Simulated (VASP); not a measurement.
# MnPd in VASP: reference runs

Reference runs on MnPd: the cell as given.

Program: VASP 6.6.1. These are calculated values, not measurements. Logs are shortened: lines on timing, memory, paths and dates and some standing lists are left out, and cuts for length are marked.

### 1 The cell of the first run

The cell holds a slab with vacuum, 8 atoms: a = 3.110 Å, b = 3.110 Å, c = 25.885 Å, α = 90.00°, β = 90.00°, γ = 90.00°.

### 2 Single point, PBE, collinear spin, ferromagnetic start (the (1 0 0) slab of MnPd, cut from the database cell, not relaxed)

INCAR

```
SYSTEM = MnPd
PREC = Accurate
ENCUT = 520
EDIFF = 1E-7
ISMEAR = -1
SIGMA = 0.05
LREAL = .FALSE.
LASPH = .TRUE.
NELM = 150
ALGO = Normal
ISIF = 2
LWAVE = .FALSE.
LCHARG = .TRUE.
ISPIN = 2
MAGMOM = 0 0 0 0 4 4 4 4
LORBIT = 11
LMAXMIX = 4
LDIPOL = .TRUE.
IDIPOL = 3
DIPOL = 0.5 0.5 0.500
GGA = PE
LELF = .TRUE.
LVHAR = .TRUE.
LVACPOTAV = .TRUE.
NBANDS = 60
```

KPOINTS

```
Automatic mesh
0
G
  9 9 1
  0 0 0
```

POSCAR

```
MnPd
1.0
    3.1101250800      0.0000000000      0.0000000000
    0.0000000000      3.1101250800      0.0000000000
    0.0000000000      0.0000000000     25.8854377800
Pd Mn
4 4
Direct
    0.5000000000      0.5000000000      0.2897381943
    0.5000000000      0.5000000000      0.4098877975
    0.5000000000      0.5000000000      0.5300374008
    0.5000000000      0.5000000000      0.6501870041
    0.0000000000      0.0000000000      0.3498129959
    0.0000000000      0.0000000000      0.4699625992
    0.0000000000      0.0000000000      0.5901122025
    0.0000000000      0.0000000000      0.7102618057
```

Potentials or basis: VASP PAW PBE potentials, release 64 (Pd, Mn_pv).

The run is started by

```console
cat potpaw_PBE.64/Pd/POTCAR potpaw_PBE.64/Mn_pv/POTCAR > POTCAR
mpirun -np 1 vasp_std > vasp.out
```

OUTCAR:

```text
SYSTEM = MnPd
   PREC = Accurate
   ENCUT = 520
   EDIFF = 1E-7
   ISMEAR = -1
   LREAL = .FALSE.
   LASPH = .TRUE.
   NELM = 150
   ISIF = 2
   ISPIN = 2
   LORBIT = 11
   GGA = PE

 ion  position               nearest neighbor table
   1  0.500  0.500  0.290-   5 2.69   5 2.69   5 2.69   5 2.69   2 3.11
   2  0.500  0.500  0.410-   5 2.69   5 2.69   5 2.69   5 2.69   6 2.69   6 2.69   6 2.69   6 2.69
                             1 3.11   3 3.11
   3  0.500  0.500  0.530-   6 2.69   6 2.69   6 2.69   6 2.69   7 2.69   7 2.69   7 2.69   7 2.69
                             2 3.11   4 3.11
   4  0.500  0.500  0.650-   7 2.69   7 2.69   7 2.69   7 2.69   8 2.69   8 2.69   8 2.69   8 2.69
                             3 3.11
   5  0.000  0.000  0.350-   2 2.69   2 2.69   2 2.69   2 2.69   1 2.69   1 2.69   1 2.69   1 2.69
                             6 3.11
   6  0.000  0.000  0.470-   3 2.69   3 2.69   3 2.69   3 2.69   2 2.69   2 2.69   2 2.69   2 2.69
                             5 3.11   7 3.11
   7  0.000  0.000  0.590-   4 2.69   4 2.69   4 2.69   4 2.69   3 2.69   3 2.69   3 2.69   3 2.69
                             8 3.11   6 3.11
   8  0.000  0.000  0.710-   4 2.69   4 2.69   4 2.69   4 2.69   7 3.11

  LATTYP: Found a simple tetragonal cell.
 ALAT       =     3.1101250800
 C/A-ratio  =     8.3229571526

  Lattice vectors:

 A1 = (   3.1101250800,   0.0000000000,   0.0000000000)
 A2 = (   0.0000000000,   3.1101250800,   0.0000000000)
 A3 = (   0.0000000000,   0.0000000000,  25.8854377800)

Analysis of symmetry for initial positions (statically):
=====================================================================
 Subroutine PRICEL returns:
 Original cell was already a primitive cell.

 Routine SETGRP: Setting up the symmetry group for a
 simple tetragonal supercell.

 Subroutine GETGRP returns: Found  8 space group operations
 (whereof  8 operations were pure point group operations)
 out of a pool of 16 trial point group operations.

The static configuration has the point symmetry C_4v.

Analysis of symmetry for dynamics (positions and initial velocities):
=====================================================================
 Subroutine PRICEL returns:
 Original cell was already a primitive cell.

 Routine SETGRP: Setting up the symmetry group for a
 simple tetragonal supercell.

 Subroutine GETGRP returns: Found  8 space group operations
 (whereof  8 operations were pure point group operations)
 out of a pool of 16 trial point group operations.

The dynamic configuration has the point symmetry C_4v.

Analysis of structural, dynamic, and magnetic symmetry:
=====================================================================
 Subroutine PRICEL returns:
 Original cell was already a primitive cell.

 Routine SETGRP: Setting up the symmetry group for a
 simple tetragonal supercell.

 Subroutine GETGRP returns: Found  8 space group operations
 (whereof  8 operations were pure point group operations)
 out of a pool of 16 trial point group operations.

The overall configuration has the point symmetry C_4v.

 Subroutine INISYM returns: Found  8 space group operations
 (whereof  8 operations are pure point group operations),
 and found     1 'primitive' translations

----------------------------------------------------------------------------------------

                                     Primitive cell

  volume of cell :     250.3867

  direct lattice vectors                    reciprocal lattice vectors
     3.110125080  0.000000000  0.000000000     0.321530477  0.000000000  0.000000000
     0.000000000  3.110125080  0.000000000     0.000000000  0.321530477  0.000000000
     0.000000000  0.000000000 25.885437780     0.000000000  0.000000000  0.038631759

  length of vectors
     3.110125080  3.110125080 25.885437780     0.321530477  0.321530477  0.038631759

  position of ions in fractional coordinates (direct lattice)
     0.500000000  0.500000000  0.289738194
     0.500000000  0.500000000  0.409887797
     0.500000000  0.500000000  0.530037401
     0.500000000  0.500000000  0.650187004
     0.000000000  0.000000000  0.349812996
     0.000000000  0.000000000  0.469962599
     0.000000000  0.000000000  0.590112203
     0.000000000  0.000000000  0.710261806

  ion indices of the primitive-cell ions
   primitive index   ion index
                 1           1
                 2           2
                 3           3
                 4           4
                 5           5
                 6           6
                 7           7
                 8           8

[... 60 lines left out ...]
   NELM   =    150;   NELMIN=  2; NELMDL= -5     # of ELM steps
   EDIFF  = 0.1E-06   stopping-criterion for ELM
   LREAL  =      F    real-space projection
   EDIFFG = 0.1E-05   stopping-criterion for IOM
   NSW    =      0    number of steps for IOM
   IBRION =     -1    ionic relax: 0-MD 1-quasi-New 2-CG
   NFREE  =      0    steps in history (QN), initial steepest desc. (CG)
   ISIF   =      2    stress and relaxation
   ISYM   =      2    0-nonsym 1-usesym 2-fastsym
   POTIM  = 0.5000    time-step for ionic-motion
   TEBEG  =    0.0;   TEEND  =   0.0 temperature during run
   PSTRESS=    0.0 pullay stress
   NELECT =      92.0000    total number of electrons
   NUPDOWN=      -1.0000    fix difference up-down
   EMIN   =  10.00;   EMAX   =-10.00  energy-range for DOS
   EFERMI =   0.00;   METHOD = LEGACY
   ISMEAR =    -1;   SIGMA  =   0.05  broadening in eV -4-tet -1-fermi 0-gaus
   EFERMI_NEDOS =   21; number of points for ismear=-14 and -15
   IALGO  =     38    algorithm
   IMIX   =      4    mixing-type and parameters
     AMIX     =   0.40;   BMIX     =  1.00
     AMIX_MAG =   1.60;   BMIX_MAG =  1.00
  volume/ion in A,a.u.               =      31.30       211.21
  Fermi-wavevector in a.u.,A,eV,Ry     =   1.172556  2.215810 18.706490  1.374888
  Thomas-Fermi vector in A             =   2.308983
   LORBIT       =     11    0 simple, 1 ext, 2 COOP (PROOUT), +10 PAW based schemes
   GGA     = PE    functional components
   LHFCALC =     F    Hartree Fock is set to
   AEXX    =    0.0000 exact exchange contribution
   IVDW    =     0    specifies the selected vdW correction
   LEPSILON=     F    determine dielectric tensor
   LRPA    =     F    only Hartree local field effects (RPA)
 spin polarized calculation
  energy-cutoff  :      520.00
  volume of cell :      250.39
 maximum number of plane-waves:      6772
 NGX is ok and might be reduce to    24
   NGX = 11   NGY = 11   NGZ = 97

 dipolmoment           0.000000      0.000000      0.015240 electrons x Angstroem

 number of electron      91.9999952 magnetization      18.1894660

 dipolmoment           0.000000      0.000000     -0.071383 electrons x Angstroem

 Free energy of the ion-electron system (eV)
  ---------------------------------------------------
  ext. energy  EPLUGINS =         0.00000000
  ---------------------------------------------------
  free energy    TOTEN  =       -56.25776130 eV

  energy without entropy =      -56.21168231  energy(sigma->0) =      -56.23472181

 E-fermi :   2.1920     XC(G=0):  -6.7868

 val. band max:        2.1854667551   @ k =   0.4444   0.3333   0.0000
 cond. band min:       2.1956579483   @ k =   0.4444   0.2222   0.0000
 fundamental gap:      0.0101911933
 Fermi energy:         2.1919912467

 spin component 1

 k-point     1 :       0.0000    0.0000    0.0000
  band No.  band energies     occupation
      1     -48.4094      1.00000
      2     -48.2459      1.00000
      3     -48.2459      1.00000
      4     -47.8824      1.00000
      5     -47.8646      1.00000
      6     -47.8568      1.00000
[... 904 lines left out ...]
     57       5.1601      0.00000
     58       6.1488      0.00000
 Fermi energy:         2.1919912467

 spin component 2

 k-point     1 :       0.0000    0.0000    0.0000
  band No.  band energies     occupation
      1     -43.9794      1.00000
      2     -43.8909      1.00000
      3     -43.8909      1.00000
      4     -43.6872      1.00000
      5     -43.6648      1.00000
      6     -43.6459      1.00000
[... 904 lines left out ...]
     57       6.6159      0.00000
     58       7.3636      0.00000
 [bands above 58 left out]

------------------------ aborting loop because EDIFF is reached ----------------------------------------

  FORCE on cell =-STRESS in cart. coord.  units (eV):
  Direction    XX          YY          ZZ          XY          YZ          ZX
  --------------------------------------------------------------------------------------
  -------------------------------------------------------------------------------------
  Total       -2.0256781     -2.0256781      0.0851935      0.0000000      0.0000000     -0.0000000
  in kB      -12.9619334    -12.9619334      0.5451372      0.0000000      0.0000000     -0.0000000
  external PRESSURE =      -8.4595765 kB  Pullay stress =       0.0000000 kB

 VOLUME and BASIS-vectors are now :
 -----------------------------------------------------------------------------
  energy-cutoff  :      520.00
  volume of cell :      250.39
      direct lattice vectors                 reciprocal lattice vectors
     3.110125080  0.000000000  0.000000000     0.321530477  0.000000000  0.000000000
     0.000000000  3.110125080  0.000000000     0.000000000  0.321530477  0.000000000
     0.000000000  0.000000000 25.885437780     0.000000000  0.000000000  0.038631759

 POSITION                                       TOTAL-FORCE (eV/Angst)
 -----------------------------------------------------------------------------------
      1.55506      1.55506      7.50000        -0.000000     -0.000000      0.491736
      1.55506      1.55506     10.61013        -0.000000      0.000000      0.113039
      1.55506      1.55506     13.72025        -0.000000     -0.000000      0.090459
      1.55506      1.55506     16.83038         0.000000     -0.000000      0.453360
      0.00000      0.00000      9.05506         0.000000     -0.000000     -0.779012
      0.00000      0.00000     12.16519        -0.000000     -0.000000     -0.031704
      0.00000      0.00000     15.27531        -0.000000     -0.000000     -0.006555
      0.00000      0.00000     18.38544         0.000000     -0.000000     -0.331321
 -----------------------------------------------------------------------------------
    total drift:                                0.000000     -0.000000      0.001593

  FREE ENERGIE OF THE ION-ELECTRON SYSTEM (eV)
  ---------------------------------------------------
  free  energy   TOTEN  =       -56.2577612994 eV

  energy  without entropy=      -56.2116823114  energy(sigma->0) =      -56.23472181

 vacuum level on the upper side and lower side of the slab         5.582         6.918

 total charge

# of ion       s       p       d       tot
------------------------------------------
    1        0.442   0.231   8.578   9.251
    2        0.527   0.467   8.520   9.514
    3        0.526   0.480   8.507   9.514
    4        0.528   0.487   8.502   9.517
    5        0.314   6.217   4.908  11.438
    6        0.313   6.226   4.922  11.460
    7        0.313   6.226   4.924  11.463
    8        0.313   6.146   4.902  11.361
--------------------------------------------------
tot          3.275  26.480  53.762  83.517

 magnetization (x)

# of ion       s       p       d       tot
------------------------------------------
    1       -0.023   0.014   0.319   0.310
    2       -0.036   0.004   0.372   0.339
    3       -0.035  -0.005   0.376   0.336
    4       -0.047  -0.026   0.354   0.280
    5        0.026   0.025   3.926   3.977
    6        0.028   0.022   3.897   3.946
    7        0.026   0.019   3.883   3.929
    8        0.043   0.032   4.063   4.138
--------------------------------------------------
tot         -0.019   0.086  17.190  17.257
```

It took 20 min on 1 thread of Intel Xeon 6975P-C (Granite Rapids), shared host; peak memory 0.61 GiB.

What came out:

* Free energy: -56.2578 eV
* Largest force: 0.779 eV/Å
* Band gap on the k mesh: none (metal or under the smearing width)
* Net moment: 18.19 μB per cell
* Site moments: Pd +0.31, +0.34, +0.28; Mn +3.98, +3.95, +3.93, +4.14 μB
* Valence electrons inside the program's atomic spheres: Pd 9.25, 9.51, 9.52; Mn 11.44, 11.46, 11.36
* Work function of the upper face: 3.39 eV
* Work function of the lower face: 4.73 eV

Forces on the atoms (eV/Å):
```
Pd   0.000  0.000  0.492
Pd   0.000  0.000  0.113
Pd   0.000  0.000  0.090
Pd   0.000  0.000  0.453
Mn   0.000  0.000 -0.779
Mn   0.000  0.000 -0.032
Mn   0.000  0.000 -0.007
Mn   0.000  0.000 -0.331
```
